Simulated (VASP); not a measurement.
# YPb3 in VASP: further runs, part 2 of 2

VASP 6.6.1. Earlier steps stand in the parts before.

## (5) Single point, PBEsol (equal xy, yz and zx shear strains of +2 %)

Contents of INCAR:

```
  PREC = Accurate
  ENCUT = 520
  EDIFF = 1E-6
  ISMEAR = -1
  SIGMA = 0.08
  LREAL = False
  LASPH = True
  NELM = 100
  ALGO = Normal
  ISIF = 2
  LWAVE = False
  LCHARG = False
  GGA = PS
  NBANDS = 34
```

Contents of KPOINTS:

```
Automatic mesh
0
Gamma
  8 8 8
```

Contents of POSCAR:

```
YPb3
1.0
    4.8230000000      0.0482300000      0.0482300000
    0.0482300000      4.8230000000      0.0482300000
    0.0482300000      0.0482300000      4.8230000000
Y Pb
1 3
Direct
    0.0000000000      0.0000000000      0.0000000000
    0.0000000000      0.5000000000      0.5000000000
    0.5000000000      0.0000000000      0.5000000000
    0.5000000000      0.5000000000      0.0000000000
```

Command:

```bash
cat potpaw_PBE.64/Y_sv/POTCAR potpaw_PBE.64/Pb_d/POTCAR > POTCAR
mpirun -np 1 vasp_std > vasp.out
```

It took 96 s on 1 thread of Intel Xeon 6975P-C (Granite Rapids), shared host; peak memory 0.36 GiB.

The run converged. Its results:

```yaml
Free_energy: -20.1959 eV
Pressure: -0.5 GPa
Band_gap_on_the_k_mesh: zero (an odd number of electrons rules out a gap without spin polarisation)
```

Stress tensor (GPa, compression positive):
```
-0.51 -0.47 -0.47
-0.47 -0.51 -0.47
-0.47 -0.47 -0.51
```

Levels at points of the mesh, in eV from the Fermi level:
```tsv
k point	band 22	band 23	band 24	band 25	band 26	band 27	band 28	band 29	band 30	band 31
(0.00, 0.00, 0.00)	-6.81	-2.96	-2.80	-2.80	1.28	1.28	1.34	1.49	1.49	1.56
(0.50, 0.00, 0.00)	-6.50	-2.51	-2.38	-1.69	-0.84	-0.05	-0.05	0.93	1.40	1.95
(0.50, 0.50, 0.00)	-8.63	-4.51	-1.42	-1.24	-1.04	0.13	0.26	0.44	1.53	1.61
(0.50, 0.50, 0.50)	-8.35	-4.67	-3.59	-3.42	-3.42	0.84	2.16	2.16	2.60	2.61
```

Caveat: the cell differs from its parent crystal (equal xy, yz and zx shear strains of +2 %); the PAW data sets were made with another functional, which shifts forces and pressure a little; spin-orbit coupling is left out, which moves the levels of the heavy elements.

## (6) Single point, PBEsol (27.49 Å³/atom)

This run uses another cell than the first one, of 27.49 Å³/atom.

Contents of INCAR:

```
SYSTEM = YPb3
PREC = Accurate
ENCUT = 520
EDIFF = 1E-6
ISMEAR = -1
SIGMA = 0.08
LREAL = .FALSE.
LASPH = .TRUE.
NELM = 80
ALGO = Normal
ISIF = 2
LWAVE = .FALSE.
LCHARG = .FALSE.
GGA = PS
NBANDS = 34
```

Contents of KPOINTS:

```
Automatic mesh
0
G
  8 8 8
  0 0 0
```

Contents of POSCAR:

```
YPb3
1.0
    4.7906298972      0.0000000000      0.0000000000
    0.0000000000      4.7906298972      0.0000000000
    0.0000000000      0.0000000000      4.7906298972
Y Pb
1 3
Direct
    0.0000000000      0.0000000000      0.0000000000
    0.0000000000      0.5000000000      0.5000000000
    0.5000000000      0.0000000000      0.5000000000
    0.5000000000      0.5000000000      0.0000000000
```

Potentials or basis: VASP PAW PBE potentials, release 64 (Y_sv, Pb_d).

Command:

```bash
cat potpaw_PBE.64/Y_sv/POTCAR potpaw_PBE.64/Pb_d/POTCAR > POTCAR
mpirun -np 1 vasp_std > vasp.out
```

OUTCAR:

```text
SYSTEM = YPb3
   PREC = Accurate
   ENCUT = 520
   EDIFF = 1E-6
   ISMEAR = -1
   LREAL = .FALSE.
   LASPH = .TRUE.
   NELM = 80
   ISIF = 2
   GGA = PS

 ion  position               nearest neighbor table
   1  0.000  0.000  0.000-   2 3.39   3 3.39   4 3.39   2 3.39   3 3.39   2 3.39   4 3.39   2 3.39
                             3 3.39   4 3.39   3 3.39   4 3.39
   2  0.000  0.500  0.500-   1 3.39   3 3.39   4 3.39   1 3.39   4 3.39   1 3.39   3 3.39   1 3.39
                             3 3.39   4 3.39   4 3.39   3 3.39
   3  0.500  0.000  0.500-   1 3.39   2 3.39   4 3.39   1 3.39   4 3.39   2 3.39   4 3.39   4 3.39
                             1 3.39   2 3.39   1 3.39   2 3.39
   4  0.500  0.500  0.000-   1 3.39   2 3.39   3 3.39   2 3.39   3 3.39   1 3.39   3 3.39   3 3.39
                             1 3.39   2 3.39   2 3.39   1 3.39

  LATTYP: Found a simple cubic cell.
 ALAT       =     4.7906298972

  Lattice vectors:

 A1 = (   4.7906298972,   0.0000000000,   0.0000000000)
 A2 = (   0.0000000000,   4.7906298972,   0.0000000000)
 A3 = (   0.0000000000,   0.0000000000,   4.7906298972)

Analysis of symmetry for initial positions (statically):
=====================================================================
 Subroutine PRICEL returns:
 Original cell was already a primitive cell.

 Routine SETGRP: Setting up the symmetry group for a
 simple cubic supercell.

 Subroutine GETGRP returns: Found 48 space group operations
 (whereof 48 operations were pure point group operations)
 out of a pool of 48 trial point group operations.

The static configuration has the point symmetry O_h .

Analysis of symmetry for dynamics (positions and initial velocities):
=====================================================================
 Subroutine PRICEL returns:
 Original cell was already a primitive cell.

 Routine SETGRP: Setting up the symmetry group for a
 simple cubic supercell.

 Subroutine GETGRP returns: Found 48 space group operations
[... 125 lines left out ...]
   IMIX   =      4    mixing-type and parameters
     AMIX     =   0.40;   BMIX     =  1.00
     AMIX_MAG =   1.60;   BMIX_MAG =  1.00
  volume/ion in A,a.u.               =      27.49       185.49
  Fermi-wavevector in a.u.,A,eV,Ry     =   1.283633  2.425714 22.418501  1.647713
  Thomas-Fermi vector in A             =   2.415874
   LORBIT       =      0    0 simple, 1 ext, 2 COOP (PROOUT), +10 PAW based schemes
   GGA     = PS    functional components
   LHFCALC =     F    Hartree Fock is set to
   AEXX    =    0.0000 exact exchange contribution
   IVDW    =     0    specifies the selected vdW correction
   LEPSILON=     F    determine dielectric tensor
   LRPA    =     F    only Hartree local field effects (RPA)
 non-spin polarized calculation
  energy-cutoff  :      520.00
  volume of cell :      109.95
 maximum number of plane-waves:      3016
 NGX is ok and might be reduce to    36
   NGX = 17   NGY = 17   NGZ = 17

 number of electron      53.0000021 magnetization

 Free energy of the ion-electron system (eV)
  ---------------------------------------------------
  ext. energy  EPLUGINS =         0.00000000
  ---------------------------------------------------
  free energy    TOTEN  =       -20.20480750 eV

  energy without entropy =      -20.16124741  energy(sigma->0) =      -20.18302746

 E-fermi :   7.3683     XC(G=0): -10.6784

 val. band max:        7.3374969584   @ k =   0.2500   0.1250   0.0000
 cond. band min:       7.3963675007   @ k =   0.3750   0.0000   0.0000
 fundamental gap:      0.0588705423
 Fermi energy:         7.3683252704

 k-point     1 :       0.0000    0.0000    0.0000
  band No.  band energies     occupation
      1     -36.0419      2.00000
      2     -16.0536      2.00000
      3     -16.0536      2.00000
      4     -16.0536      2.00000
      5      -9.7936      2.00000
      6      -9.7936      2.00000
[... 877 lines left out ...]
     33      11.0276      0.00000
     34      12.3599      0.00000

 [... further k-points ...]

------------------------ aborting loop because EDIFF is reached ----------------------------------------

  FORCE on cell =-STRESS in cart. coord.  units (eV):
  Direction    XX          YY          ZZ          XY          YZ          ZX
  --------------------------------------------------------------------------------------
  -------------------------------------------------------------------------------------
  Total        0.3769191      0.3769191      0.3769191      0.0000000     -0.0000000      0.0000000
  in kB        5.4926373      5.4926373      5.4926373      0.0000000     -0.0000000      0.0000000
  external PRESSURE =       5.4926373 kB  Pullay stress =       0.0000000 kB

 VOLUME and BASIS-vectors are now :
 -----------------------------------------------------------------------------
  energy-cutoff  :      520.00
  volume of cell :      109.95
      direct lattice vectors                 reciprocal lattice vectors
     4.790629897  0.000000000  0.000000000     0.208740817  0.000000000  0.000000000
     0.000000000  4.790629897  0.000000000     0.000000000  0.208740817  0.000000000
     0.000000000  0.000000000  4.790629897     0.000000000  0.000000000  0.208740817

 POSITION                                       TOTAL-FORCE (eV/Angst)
 -----------------------------------------------------------------------------------
      0.00000      0.00000      0.00000         0.000000      0.000000      0.000000
      0.00000      2.39531      2.39531         0.000000      0.000000      0.000000
      2.39531      0.00000      2.39531         0.000000      0.000000      0.000000
      2.39531      2.39531      0.00000         0.000000      0.000000      0.000000
 -----------------------------------------------------------------------------------
    total drift:                                0.000000      0.000000      0.000000

  FREE ENERGIE OF THE ION-ELECTRON SYSTEM (eV)
  ---------------------------------------------------
  free  energy   TOTEN  =       -20.2048075033 eV

  energy  without entropy=      -20.1612474122  energy(sigma->0) =      -20.18302746
```

OSZICAR:

```text
N       E                     dE             d eps       ncg     rms          rms(c)
DAV:   1     0.602646088157E+03    0.60265E+03   -0.25920E+04  2380   0.185E+03
DAV:   2     0.336669541297E+02   -0.56898E+03   -0.55846E+03  2402   0.486E+02
DAV:   3    -0.180605518443E+02   -0.51728E+02   -0.50946E+02  2916   0.179E+02
DAV:   4    -0.208286983942E+02   -0.27681E+01   -0.27507E+01  3924   0.388E+01
DAV:   5    -0.208984529251E+02   -0.69755E-01   -0.69705E-01  3558   0.487E+00    0.198E+01
DAV:   6    -0.202969019675E+02    0.60155E+00   -0.10624E+00  2786   0.519E+00    0.133E+01
DAV:   7    -0.202355079509E+02    0.61394E-01   -0.11493E+00  3496   0.577E+00    0.333E+00
DAV:   8    -0.202204862906E+02    0.15022E-01   -0.53181E-01  2688   0.276E+00    0.784E-01
DAV:   9    -0.202056358981E+02    0.14850E-01   -0.13171E-01  2886   0.121E+00    0.293E-01
DAV:  10    -0.202049075992E+02    0.72830E-03   -0.75661E-03  2992   0.451E-01    0.357E-01
DAV:  11    -0.202048089867E+02    0.98613E-04   -0.18728E-03  3516   0.157E-01    0.126E-01
DAV:  12    -0.202048148733E+02   -0.58867E-05   -0.14226E-04  3576   0.470E-02    0.761E-02
DAV:  13    -0.202048098167E+02    0.50567E-05   -0.12301E-05  2676   0.154E-02    0.228E-02
DAV:  14    -0.202048076923E+02    0.21244E-05   -0.10940E-05  2724   0.119E-02    0.243E-03
DAV:  15    -0.202048075033E+02    0.18897E-06   -0.99388E-07  1864   0.497E-03
   1 F= -.20204808E+02 E0= -.20183027E+02  d E =-.435601E-01
```

stdout:

```text
POSCAR found type information on POSCAR Y Pb
 POSCAR found :  2 types and       4 ions
 scaLAPACK will be used
 -----------------------------------------------------------------------------
|                                                                             |
|                                                                             |
|     You enforced a specific xc type in the INCAR file but a different       |
|     I HOPE YOU KNOW WHAT YOU ARE DOING!                                     |
|                                                                             |
 -----------------------------------------------------------------------------

 LDA part: xc-table for (Slater+PW92), standard interpolation
 POSCAR, INCAR and KPOINTS ok, starting setup
 FFT: planning ... GRIDC
 FFT: planning ... GRID_SOFT
 FFT: planning ... GRID
 WAVECAR not read
 entering main loop
```

Run time: 1.7 min. Hardware: 1 thread of Intel Xeon Platinum 8124M at 3.00GHz (Skylake/Cascade Lake), shared host; peak memory 0.28 GiB.

What came out:

| Quantity | Value |
| --- | --- |
| Free energy | -20.2048 eV |
| Pressure | 0.5 GPa |
| Band gap on the k mesh | zero (an odd number of electrons rules out a gap without spin polarisation) |

Levels at points of the mesh, in eV from the Fermi level:
| k point | band 22 | band 23 | band 24 | band 25 | band 26 | band 27 | band 28 | band 29 | band 30 | band 31 |
| --- | --- | --- | --- | --- | --- | --- | --- | --- | --- | --- |
| (0.00, 0.00, 0.00) | -6.79 | -2.91 | -2.91 | -2.91 | 1.41 | 1.41 | 1.41 | 1.43 | 1.43 | 1.57 |
| (0.50, 0.00, 0.00) | -6.47 | -2.50 | -2.50 | -1.74 | -0.79 | -0.05 | -0.05 | 0.94 | 1.43 | 1.99 |
| (0.50, 0.50, 0.00) | -8.77 | -4.59 | -1.33 | -1.33 | -1.11 | 0.26 | 0.26 | 0.38 | 1.55 | 1.63 |
| (0.50, 0.50, 0.50) | -8.48 | -4.77 | -3.54 | -3.54 | -3.54 | 0.91 | 2.20 | 2.20 | 2.67 | 2.67 |

Caveat: the PAW data sets were made with another functional, which shifts forces and pressure a little; spin-orbit coupling is left out, which moves the levels of the heavy elements.

## (7) Summary

```csv
cell,gap on the mesh (eV),pressure (GPa)
"a = 4.823 Å, angles 91.1°, 4 atoms",none,-0.5
"a = 4.823 Å, angles 90.6°, 4 atoms",none,-0.6
"a = 4.823 Å, angles 89.4°, 4 atoms",none,-0.6
"a = 4.823 Å, angles 88.8°, 4 atoms",none,-0.5
"a = 4.791 Å, 4 atoms",none,0.5
```

Alike in all rows: task single point; level PBEsol; potentials or basis VASP PAW PBE potentials, release 64 (Y_sv, Pb_d); no spin polarisation; k mesh 8 × 8 × 8; cutoff (eV) 520; smearing fermi-dirac 0.08 eV.

Caveats: the PAW data sets were made with another functional, which shifts forces and pressure a little; spin-orbit coupling is left out, which moves the levels of the heavy elements.

Absolute energies hang on the potentials; compare differences alone.

The gap in the log of VASP goes by the Fermi energy; the results here count the filled bands.